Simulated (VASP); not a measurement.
# VS2 in VASP: further runs, part 2 of 2

VASP 6.6.1. Earlier steps stand in the parts before.

**3. Relaxation of the atoms, PBE+D4, collinear spin, ferromagnetic start (the (0 0 1) slab of VS2, cut from the database cell, not relaxed)**

Input file INCAR:

```
PREC = Accurate
ENCUT = 520
EDIFF = 1E-6
ISMEAR = 0
SIGMA = 0.05
LREAL = F
LASPH = T
NELM = 100
ALGO = Normal
ISIF = 2
LWAVE = F
LCHARG = F
ISPIN = 2
MAGMOM = 0 0 0 0 2 2
LORBIT = 11
LMAXMIX = 4
LDIPOL = T
IDIPOL = 3
DIPOL = 0.5 0.5 0.500
GGA = PE
IVDW = 13
IBRION = 2
NSW = 40
EDIFFG = -0.01
```

Input file KPOINTS:

```
Automatic mesh
0
Gamma
  9 9 1
```

Input file POSCAR:

```
VS2
1.0
    3.2685498831      0.0000000000      0.0000000000
   -1.6342749416      2.8306472324      0.0000000000
    0.0000000000      0.0000000000     23.9874843585
S V
4 2
Selective dynamics
Direct
    0.0000000000      0.0000000000      0.3126630491  F F F
    0.3333333333      0.6666666667      0.4313141839  F F F
    0.6666666667      0.3333333333      0.5686858161  T T T
    0.0000000000      0.0000000000      0.6873369509  T T T
    0.6666666667      0.3333333333      0.3719886165  F F F
    0.3333333334      0.6666666667      0.6280113835  T T T
```

Potentials or basis: VASP PAW PBE potentials, release 64 (S, V_sv).

The run is started by

```bash
> cat potpaw_PBE.64/S/POTCAR potpaw_PBE.64/V_sv/POTCAR > POTCAR
> mpirun -np 1 vasp_std > vasp.out
```

OUTCAR:

```text
PREC = Accurate
   ENCUT = 520
   EDIFF = 1E-6
   ISMEAR = 0
   LREAL = F
   LASPH = T
   NELM = 100
   ISIF = 2
   ISPIN = 2
   LORBIT = 11
   GGA = PE
   IVDW = 13
   IBRION = 2
   NSW = 40
   EDIFFG = -0.01

 ion  position               nearest neighbor table
   1  0.000  0.000  0.313-   5 2.36   5 2.36   5 2.36
   2  0.333  0.667  0.431-   5 2.36   5 2.36   5 2.36
   3  0.667  0.333  0.569-   6 2.36   6 2.36   6 2.36
   4  0.000  0.000  0.687-   6 2.36   6 2.36   6 2.36
   5  0.667  0.333  0.372-   2 2.36   1 2.36   2 2.36   1 2.36   1 2.36   2 2.36
   6  0.333  0.667  0.628-   4 2.36   3 2.36   3 2.36   4 2.36   3 2.36   4 2.36

  LATTYP: Found a hexagonal cell.
 ALAT       =     3.2685498831
 C/A-ratio  =     7.3388766323

  Lattice vectors:

 A1 = (   3.2685498831,   0.0000000000,   0.0000000000)
 A2 = (  -1.6342749416,   2.8306472324,   0.0000000000)
 A3 = (   0.0000000000,   0.0000000000,  23.9874843585)

Analysis of symmetry for initial positions (statically):
=====================================================================
 Subroutine PRICEL returns:
 Original cell was already a primitive cell.

 Routine SETGRP: Setting up the symmetry group for a
 hexagonal supercell.

 Subroutine GETGRP returns: Found 12 space group operations
 (whereof 12 operations were pure point group operations)
 out of a pool of 24 trial point group operations.

[... 417 lines left out ...]
 dipolmoment           0.000000      0.000000      0.000243 electrons x Angstroem

 Free energy of the ion-electron system (eV)
  ---------------------------------------------------
  ext. energy  EPLUGINS =         0.00000000
  ---------------------------------------------------
  free energy    TOTEN  =       -39.56581874 eV

  energy without entropy =      -39.56120382  energy(sigma->0) =      -39.56351128

 E-fermi :   0.0677     XC(G=0):  -5.4453

 val. band max:       -0.0196159253   @ k =   0.2222   0.2222   0.0000
 cond. band min:       0.0738513388   @ k =   0.3333   0.2222   0.0000
 fundamental gap:      0.0934672642
 Fermi energy:         0.0676902316

 spin component 1

 k-point     1 :       0.0000    0.0000    0.0000
  band No.  band energies     occupation
      1     -65.2481      1.00000
      2     -65.2457      1.00000
      3     -39.0704      1.00000
      4     -39.0704      1.00000
      5     -39.0690      1.00000
      6     -39.0690      1.00000
[... 409 lines left out ...]
     31       2.2944      0.00000
     32       2.4953      0.00000
 Fermi energy:         0.0676902316

 spin component 2

 k-point     1 :       0.0000    0.0000    0.0000
  band No.  band energies     occupation
      1     -64.4947      1.00000
      2     -64.4931      1.00000
      3     -38.3522      1.00000
      4     -38.3522      1.00000
      5     -38.3520      1.00000
      6     -38.3520      1.00000
[... 448 lines left out ...]
  FREE ENERGIE OF THE ION-ELECTRON SYSTEM (eV)
  ---------------------------------------------------
  free  energy   TOTEN  =       -41.3401911705 eV

  energy  without entropy=      -41.3355762522  energy(sigma->0) =      -41.33788371

 reached required accuracy - stopping structural energy minimisation

 vacuum level on the upper side and lower side of the slab         5.681         5.663

 total charge

# of ion       s       p       d       tot
------------------------------------------
    1        1.364   2.337   0.000   3.701
    2        1.365   2.335   0.000   3.700
    3        1.365   2.335   0.000   3.700
    4        1.364   2.333   0.000   3.697
    5        2.255   6.244   2.993  11.492
    6        2.254   6.243   2.990  11.486
--------------------------------------------------
tot          9.966  21.828   5.983  37.777

 magnetization (x)

# of ion       s       p       d       tot
------------------------------------------
    1       -0.001  -0.043   0.000  -0.044
    2       -0.001  -0.045   0.000  -0.046
    3       -0.001  -0.044   0.000  -0.045
    4       -0.001  -0.044   0.000  -0.045
    5        0.012   0.007   0.727   0.746
    6        0.012   0.007   0.728   0.746
--------------------------------------------------
tot          0.020  -0.163   1.455   1.311
```

OSZICAR:

```text
N       E                     dE             d eps       ncg     rms          rms(c)
DAV:   1     0.489039131942E+03    0.48904E+03   -0.26410E+04  1896   0.134E+03
DAV:   2    -0.115563876272E+01   -0.49019E+03   -0.47455E+03  1896   0.364E+02
DAV:   3    -0.451067723166E+02   -0.43951E+02   -0.42875E+02  2008   0.999E+01
[... 437 lines left out ...]
DAV:   6    -0.395658171668E+02    0.25060E-06   -0.70671E-07  1104   0.675E-03
  26 F= -.41340191E+02 E0= -.41337884E+02  d E =-.242003E-04  mag=     1.4504
       N       E                     dE             d eps       ncg     rms          rms(c)
DAV:   1    -0.395658189954E+02   -0.15780E-05   -0.42568E-05  1840   0.719E-02    0.331E-03
DAV:   2    -0.395658187363E+02    0.25909E-06   -0.44384E-06  1312   0.130E-02
  27 F= -.41340191E+02 E0= -.41337884E+02  d E =-.245046E-04  mag=     1.4503
```

It took 34 min on 1 thread of AMD EPYC 9R45 (Zen 5), shared host; peak memory 0.43 GiB.

What came out:

```
Free energy                                           : -41.3402 eV
Energy gained by relaxing                             : 2.8 meV/atom
Ionic steps                                           : 27
Band gap on the k mesh                                : none (metal or under the smearing width)
Net moment                                            : 1.45 μB per cell
Site moments                                          : S -0.04, -0.05; V +0.75 μB
Valence electrons inside the program's atomic spheres : S 3.70; V 11.49
Dispersion energy per atom                            : -0.296 eV
```

The path:
| step | energy change (eV) | largest force (eV/Å) | pressure (GPa) |
| --- | --- | --- | --- |
| 1 | 0.0000 | 0.1169 | -1.64 |
| 2 | -0.0009 | 0.1157 | -1.73 |
| 3 | -0.0010 | 0.1148 | -1.77 |
| 4 | -0.0010 | 0.1145 | -1.83 |
| 5 | -0.0010 | 0.1155 | -1.78 |
| 6 | -0.0012 | 0.1146 | -1.78 |
| 7 | -0.0013 | 0.1140 | -1.80 |
| 8 | -0.0013 | 0.1133 | -1.80 |
| 9 | -0.0014 | 0.1128 | -1.80 |
| 10 | -0.0016 | 0.1128 | -1.80 |
| 11 | -0.0019 | 0.1112 | -1.81 |
| 12 | -0.0026 | 0.1202 | -1.81 |
| 13 | -0.0039 | 0.1479 | -1.82 |
| 14 | -0.0061 | 0.2041 | -1.84 |
| 15 | -0.0087 | 0.3157 | -1.86 |
| 16 | -0.0089 | 0.3074 | -1.86 |
| 17 | -0.0098 | 0.2837 | -1.85 |
| 18 | -0.0113 | 0.2346 | -1.84 |
| 19 | -0.0138 | 0.1411 | -1.82 |
| 20 | -0.0161 | 0.1046 | -1.77 |
| 21 | -0.0161 | 0.1073 | -1.77 |
| 22 | -0.0164 | 0.1004 | -1.75 |
| 23 | -0.0169 | 0.1013 | -1.67 |
| 24 | -0.0169 | 0.1009 | -1.66 |
| 25 | -0.0169 | 0.1014 | -1.65 |
| 26 | -0.0170 | 0.1014 | -1.66 |
| 27 | -0.0170 | 0.1015 | -1.65 |

Final structure:
```yaml
crystal:
  lattice:
    - [3.26855, 0.00000, 0.00000]
    - [-1.63427, 2.83065, 0.00000]
    - [0.00000, 0.00000, 23.98748]
  atoms:
    - { symbol: S, position: [0.00000, 0.00000, 0.31266] }
    - { symbol: S, position: [0.33333, 0.66667, 0.43131] }
    - { symbol: S, position: [0.66667, 0.33333, 0.55648] }
    - { symbol: S, position: [0.00000, 0.00000, 0.67551] }
    - { symbol: V, position: [0.66667, 0.33333, 0.37199] }
    - { symbol: V, position: [0.33333, 0.66667, 0.61582] }
```
